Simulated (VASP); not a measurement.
# ZrHg (P4/mmm) in VASP: single point with PBEsol

Aim: the single point of ZrHg with PBEsol.

Everything below comes from runs of VASP 6.6.1. Logs are shortened: lines on timing, memory, paths and dates and some standing lists are left out, and cuts for length are marked.

### 1 The cell of the first run

It takes space group P4/mmm (No. 123, tetragonal). Conventional cell: a = 3.103 Å, b = 3.103 Å, c = 4.253 Å, α = 90.00°, β = 90.00°, γ = 90.00°. Zr (site symmetry 4/mmm) has 8 Hg at 3.06 Å and 4 Zr at 3.10 Å within 4.0 Å. Within 4.0 Å of Hg (site symmetry 4/mmm) lie 8 Zr at 3.06 Å and 4 Hg at 3.10 Å.

### 2 Single point, PBEsol

POSCAR

```
ZrHg
1.0
    3.1027469690      0.0000000000      0.0000000000
    0.0000000000      3.1027469690      0.0000000000
    0.0000000000      0.0000000000      4.2529879532
Zr Hg
1 1
Direct
    0.5000000000      0.5000000000      0.5000000000
    0.0000000000      0.0000000000      0.0000000000
```

INCAR.step1

```
SYSTEM = ZrHg
PREC = Accurate ; ENCUT = 520
EDIFF = 1E-6 ; ISMEAR = 0
SIGMA = 0.1 ; LREAL = .FALSE.
LASPH = .TRUE. ; NELM = 100
ALGO = Fast ; ISIF = 2
LWAVE = .FALSE. ; LCHARG = .TRUE.
LMAXMIX = 4 ; GGA = PS
NBANDS = 19
```

KPOINTS.step1

```
Automatic mesh
0
G
  14 14 10
  0 0 0
```

INCAR.step2

```
SYSTEM = ZrHg
PREC = Accurate ; ENCUT = 520
EDIFF = 1E-6 ; ISMEAR = -5
SIGMA = 0.1 ; LREAL = .FALSE.
LASPH = .TRUE. ; NELM = 100
ALGO = Fast ; ISIF = 2
LWAVE = .FALSE. ; LCHARG = .FALSE.
LMAXMIX = 4 ; GGA = PS
LORBIT = 10 ; NBANDS = 19
NEDOS = 2001 ; ICHARG = 11
```

KPOINTS.step2

```
Automatic mesh
0
G
  21 21 15
  0 0 0
```

Potentials or basis: VASP PAW PBE potentials, release 64 (Zr_sv, Hg).

Started as:

```
$ cat potpaw_PBE.64/Zr_sv/POTCAR potpaw_PBE.64/Hg/POTCAR > POTCAR
$ cp INCAR.step1 INCAR
$ cp KPOINTS.step1 KPOINTS
$ mpirun -np 1 vasp_std > vasp.out
$ cp INCAR.step2 INCAR
$ cp KPOINTS.step2 KPOINTS
$ mpirun -np 1 vasp_std > vasp.out
```

OUTCAR:

```text
SYSTEM = ZrHg
   PREC = Accurate
   ENCUT = 520
   EDIFF = 1E-6
   ISMEAR = -5
   LREAL = .FALSE.
   LASPH = .TRUE.
   NELM = 100
   ISIF = 2
   GGA = PS
   LORBIT = 10
   ICHARG = 11

 ion  position               nearest neighbor table
   1  0.500  0.500  0.500-   2 3.06   2 3.06   2 3.06   2 3.06   2 3.06   2 3.06   2 3.06   2 3.06

   2  0.000  0.000  0.000-   1 3.06   1 3.06   1 3.06   1 3.06   1 3.06   1 3.06   1 3.06   1 3.06

  LATTYP: Found a simple tetragonal cell.
 ALAT       =     3.1027469690
 C/A-ratio  =     1.3707169794

  Lattice vectors:

 A1 = (   3.1027469690,   0.0000000000,   0.0000000000)
 A2 = (   0.0000000000,   3.1027469690,   0.0000000000)
 A3 = (   0.0000000000,   0.0000000000,   4.2529879532)

Analysis of symmetry for initial positions (statically):
=====================================================================
 Subroutine PRICEL returns:
 Original cell was already a primitive cell.

 Routine SETGRP: Setting up the symmetry group for a
 simple tetragonal supercell.

 Subroutine GETGRP returns: Found 16 space group operations
 (whereof 16 operations were pure point group operations)
 out of a pool of 16 trial point group operations.

The static configuration has the point symmetry D_4h.

Analysis of symmetry for dynamics (positions and initial velocities):
=====================================================================
 Subroutine PRICEL returns:
 Original cell was already a primitive cell.

 Routine SETGRP: Setting up the symmetry group for a
 simple tetragonal supercell.

 Subroutine GETGRP returns: Found 16 space group operations
 (whereof 16 operations were pure point group operations)
 out of a pool of 16 trial point group operations.

The dynamic configuration has the point symmetry D_4h.

 Subroutine INISYM returns: Found 16 space group operations
 (whereof 16 operations are pure point group operations),
 and found     1 'primitive' translations

----------------------------------------------------------------------------------------

                                     Primitive cell

  volume of cell :      40.9437

  direct lattice vectors                    reciprocal lattice vectors
     3.102746969  0.000000000  0.000000000     0.322295053  0.000000000  0.000000000
     0.000000000  3.102746969  0.000000000     0.000000000  0.322295053  0.000000000
     0.000000000  0.000000000  4.252987953     0.000000000  0.000000000  0.235128811

  length of vectors
     3.102746969  3.102746969  4.252987953     0.322295053  0.322295053  0.235128811

  position of ions in fractional coordinates (direct lattice)
     0.500000000  0.500000000  0.500000000
     0.000000000  0.000000000  0.000000000

  ion indices of the primitive-cell ions
   primitive index   ion index
                 1           1
                 2           2

----------------------------------------------------------------------------------------

 KPOINTS: Automatic mesh

Automatic generation of k-mesh.
 Grid dimensions read from file:
 generate k-points for:   21   21   15

 Generating k-lattice:

  Cartesian coordinates                     Fractional coordinates (reciprocal lattice)
     0.015347383  0.000000000  0.000000000     0.047619048  0.000000000  0.000000000
     0.000000000  0.015347383  0.000000000     0.000000000  0.047619048  0.000000000
     0.000000000  0.000000000  0.015675254     0.000000000  0.000000000  0.066666667

  Length of vectors
     0.015347383  0.015347383  0.015675254

  Shift w.r.t. Gamma in fractional coordinates (k-lattice)
     0.000000000  0.000000000  0.000000000

 TETIRR: Found   9886 inequivalent tetrahedra from    39690

 Subroutine IBZKPT returns following result:
 ===========================================

 Found    528 irreducible k-points:

 Following reciprocal coordinates:
            Coordinates               Weight
  0.000000  0.000000  0.000000      1.000000
  0.047619  0.000000  0.000000      4.000000
  0.095238  0.000000  0.000000      4.000000
  0.142857  0.000000  0.000000      4.000000
  0.190476  0.000000  0.000000      4.000000
  0.238095  0.000000  0.000000      4.000000
[... 16 lines left out ...]
  0.142857  0.095238  0.000000      8.000000
  0.190476  0.095238  0.000000      8.000000
 [... further k-points ...]
   k-points           NKPTS =    528   k-points in BZ     NKDIM =    528   number of bands    NBANDS=     19
   number of dos      NEDOS =   2001   number of ions     NIONS =      2
   total plane-waves  NPLWV =  18432
   dimension x,y,z NGX =    24 NGY =   24 NGZ =   32
   dimension x,y,z NGXF=    48 NGYF=   48 NGZF=   64
   ions per type =               1   1
   NGX,Y,Z   is equivalent  to a cutoff of  12.86, 12.86, 12.51 a.u.
   NGXF,Y,Z  is equivalent  to a cutoff of  25.72, 25.72, 25.02 a.u.
 SYSTEM =  ZrHg
   PREC   = accura    normal or accurate (medium, high low for compatibility)
   ISTART =      0    job   : 0-new  1-cont  2-samecut
   ICHARG =     11    charge: 1-file 2-atom 10-const
   ISPIN  =      1    spin polarized calculation?
   LNONCOLLINEAR =      F non collinear calculations
   LSORBIT =      F    spin-orbit coupling
   LASPH  =      T    aspherical Exc in radial PAW
   ENCUT  =  520.0 eV  38.22 Ry    6.18 a.u.   5.77  5.77  7.91*2*pi/ulx,y,z
   NELM   =    100;   NELMIN=  2; NELMDL=  0     # of ELM steps
   EDIFF  = 0.1E-05   stopping-criterion for ELM
   LREAL  =      F    real-space projection
   EDIFFG = 0.1E-04   stopping-criterion for IOM
   NSW    =      0    number of steps for IOM
   IBRION =     -1    ionic relax: 0-MD 1-quasi-New 2-CG
   NFREE  =      0    steps in history (QN), initial steepest desc. (CG)
   ISIF   =      2    stress and relaxation
   ISYM   =      2    0-nonsym 1-usesym 2-fastsym
   POTIM  = 0.5000    time-step for ionic-motion
   TEBEG  =    0.0;   TEEND  =   0.0 temperature during run
   PSTRESS=    0.0 pullay stress
   NELECT =      24.0000    total number of electrons
   NUPDOWN=      -1.0000    fix difference up-down
   EMIN   =  10.00;   EMAX   =-10.00  energy-range for DOS
   EFERMI =   0.00;   METHOD = LEGACY
   ISMEAR =    -5;   SIGMA  =   0.10  broadening in eV -4-tet -1-fermi 0-gaus
   EFERMI_NEDOS =   21; number of points for ismear=-14 and -15
   IALGO  =     68    algorithm
   IMIX   =      4    mixing-type and parameters
     AMIX     =   0.40;   BMIX     =  1.00
     AMIX_MAG =   1.60;   BMIX_MAG =  1.00
  volume/ion in A,a.u.               =      20.47       138.15
  Fermi-wavevector in a.u.,A,eV,Ry     =   1.370092  2.589098 25.540192  1.877151
  Thomas-Fermi vector in A             =   2.495909
   LORBIT       =     10    0 simple, 1 ext, 2 COOP (PROOUT), +10 PAW based schemes
   GGA     = PS    functional components
   LHFCALC =     F    Hartree Fock is set to
   AEXX    =    0.0000 exact exchange contribution
   IVDW    =     0    specifies the selected vdW correction
   LEPSILON=     F    determine dielectric tensor
   LRPA    =     F    only Hartree local field effects (RPA)
 non-spin polarized calculation
 RMM-DIIS sequential band-by-band and
 Fermi weights with tetrahedron method with Bloechl corrections
  energy-cutoff  :      520.00
  volume of cell :       40.94
 maximum number of plane-waves:      1122
 NGX is ok and might be reduce to    24

 number of electron      24.0000000 magnetization

 Free energy of the ion-electron system (eV)
  ---------------------------------------------------
  ext. energy  EPLUGINS =         0.00000000
  ---------------------------------------------------
  free energy    TOTEN  =       -10.25325739 eV

  energy without entropy =      -10.25325739  energy(sigma->0) =      -10.25325739

 E-fermi :   7.1699     XC(G=0): -11.8584

 val. band max:        7.1933011473   @ k =   0.3333   0.0000   0.4667
 cond. band min:       7.1462623540   @ k =   0.3333   0.1429   0.0667
 fundamental gap:     -0.0470387933
 Fermi energy:         7.1698942967

 k-point     1 :       0.0000    0.0000    0.0000
  band No.  band energies     occupation
      1     -41.6331      2.00000
      2     -19.8288      2.00000
      3     -19.2930      2.00000
      4     -19.2930      2.00000
      5      -1.8524      2.00000
      6      -1.1856      2.00000
[... 11 lines left out ...]
     18      15.3229      0.00000
     19      15.5538      0.00000

 k-point     2 :       0.0476    0.0000    0.0000
  band No.  band energies     occupation
      1     -41.6316      2.00000
      2     -19.8272      2.00000
      3     -19.3096      2.00000
      4     -19.2916      2.00000
      5      -1.8070      2.00000
      6      -1.1666      2.00000
[... 11 lines left out ...]
     18      15.4569      0.00000
     19      15.9867      0.00000

 k-point     3 :       0.0952    0.0000    0.0000
  band No.  band energies     occupation
      1     -41.6271      2.00000
      2     -19.8224      2.00000
      3     -19.3579      2.00000
      4     -19.2876      2.00000
      5      -1.6776      2.00000
      6      -1.1056      2.00000
[... 11 lines left out ...]
     18      15.8203      0.00000
     19      16.2968      0.00000

 k-point     4 :       0.1429    0.0000    0.0000
  band No.  band energies     occupation
      1     -41.6200      2.00000
      2     -19.8149      2.00000
      3     -19.4328      2.00000
      4     -19.2814      2.00000
      5      -1.4927      2.00000
      6      -0.9815      2.00000
[... 11 lines left out ...]
     18      16.3432      0.00000
     19      16.4176      0.00000

 k-point     5 :       0.1905    0.0000    0.0000
  band No.  band energies     occupation
      1     -41.6111      2.00000
      2     -19.8053      2.00000
      3     -19.5268      2.00000
      4     -19.2735      2.00000
      5      -1.3142      2.00000
      6      -0.7445      2.00000
[... 11 lines left out ...]
     18      16.3921      0.00000
     19      16.9749      0.00000

 k-point     6 :       0.2381    0.0000    0.0000
  band No.  band energies     occupation
      1     -41.6009      2.00000
      2     -19.7945      2.00000
      3     -19.6310      2.00000
      4     -19.2645      2.00000
      5      -1.1857      2.00000
      6      -0.4493      2.00000
[... 11 lines left out ...]
     18      16.2565      0.00000
     19      17.6883      0.00000

 k-point     7 :       0.2857    0.0000    0.0000
  band No.  band energies     occupation
      1     -41.5905      2.00000
      2     -19.7834      2.00000
      3     -19.7358      2.00000
      4     -19.2553      2.00000
      5      -1.0938      2.00000
      6      -0.3164      2.00000
[... 11 lines left out ...]
     18      16.0343      0.00000
     19      18.4681      0.00000

 k-point     8 :       0.3333    0.0000    0.0000
  band No.  band energies     occupation
      1     -41.5808      2.00000
      2     -19.8321      2.00000
      3     -19.7730      2.00000
      4     -19.2467      2.00000
      5      -1.0232      2.00000
      6      -0.3941      2.00000
[... 256 lines left out ...]
 k-point    20 :       0.4286    0.0476    0.0000
  band No.  band energies     occupation
      1     -41.5652      2.00000
      2     -19.9664      2.00000
      3     -19.7561      2.00000
      4     -19.2497      2.00000
      5      -0.8939      2.00000
      6      -0.5143      2.00000
[... 11 lines left out ...]
     18      16.1062      0.00000
     19      19.0676      0.00000

 k-point    21 :       0.4762    0.0476    0.0000
  band No.  band energies     occupation
      1     -41.5621      2.00000
      2     -19.9959      2.00000
      3     -19.7528      2.00000
      4     -19.2469      2.00000
      5      -0.8750      2.00000
      6      -0.5389      2.00000
[... 11 lines left out ...]
     18      16.7476      0.00000
     19      18.4345      0.00000

 k-point    22 :       0.0952    0.0952    0.0000
  band No.  band energies     occupation
      1     -41.6211      2.00000
      2     -19.8159      2.00000
      3     -19.3566      2.00000
      4     -19.3477      2.00000
      5      -1.4951      2.00000
      6      -1.0373      2.00000
[... 11 lines left out ...]
     18      14.8103      0.00000
     19      16.9358      0.00000

 k-point    23 :       0.1429    0.0952    0.0000
  band No.  band energies     occupation
      1     -41.6141      2.00000
      2     -19.8083      2.00000
      3     -19.4270      2.00000
      4     -19.3450      2.00000
      5      -1.3010      2.00000
      6      -0.9300      2.00000
[... 11 lines left out ...]
     18      14.8889      0.00000
     19      17.1420      0.00000

 k-point    24 :       0.1905    0.0952    0.0000
  band No.  band energies     occupation
      1     -41.6051      2.00000
      2     -19.7985      2.00000
      3     -19.5203      2.00000
      4     -19.3366      2.00000
      5      -1.1270      2.00000
      6      -0.7085      2.00000
[... 11 lines left out ...]
     18      15.1951      0.00000
     19      17.2950      0.00000

 [... further k-points ...]

------------------------ aborting loop because EDIFF is reached ----------------------------------------

  FORCE on cell =-STRESS in cart. coord.  units (eV):
  Direction    XX          YY          ZZ          XY          YZ          ZX
  --------------------------------------------------------------------------------------
  -------------------------------------------------------------------------------------
  Total        0.1824049      0.1824049     -0.0175626      0.0000000      0.0000000      0.0000000
  in kB        7.1377296      7.1377296     -0.6872452      0.0000000      0.0000000      0.0000000
  external PRESSURE =       4.5294047 kB  Pullay stress =       0.0000000 kB

 VOLUME and BASIS-vectors are now :
 -----------------------------------------------------------------------------
  energy-cutoff  :      520.00
  volume of cell :       40.94
      direct lattice vectors                 reciprocal lattice vectors
     3.102746969  0.000000000  0.000000000     0.322295053  0.000000000  0.000000000
     0.000000000  3.102746969  0.000000000     0.000000000  0.322295053  0.000000000
     0.000000000  0.000000000  4.252987953     0.000000000  0.000000000  0.235128811

 POSITION                                       TOTAL-FORCE (eV/Angst)
 -----------------------------------------------------------------------------------
      1.55137      1.55137      2.12649         0.000000      0.000000      0.000000
      0.00000      0.00000      0.00000         0.000000      0.000000      0.000000
 -----------------------------------------------------------------------------------
    total drift:                                0.000000      0.000000     -0.000000

  FREE ENERGIE OF THE ION-ELECTRON SYSTEM (eV)
  ---------------------------------------------------
  free  energy   TOTEN  =       -10.2532573856 eV

  energy  without entropy=      -10.2532573856  energy(sigma->0) =      -10.25325739

 total charge

# of ion       s       p       d       tot
------------------------------------------
    1        2.182   5.959   1.650   9.792
    2        0.849   0.603   9.211  10.664
--------------------------------------------------
tot          3.031   6.562  10.862  20.455
```

Run time: 2.1 min. Hardware: 1 thread of Intel Xeon 6975P-C (Granite Rapids), shared host; peak memory 0.51 GiB.

What came out:

| Property | Result |
| --- | --- |
| Valence electrons inside the program's atomic spheres | Zr 9.79; Hg 10.66 |

Caveat: the PAW data sets were made with another functional, which shifts forces and pressure a little; spin-orbit coupling is left out, which moves the levels of the heavy elements; tetrahedron occupations give inexact forces and stress in metals.
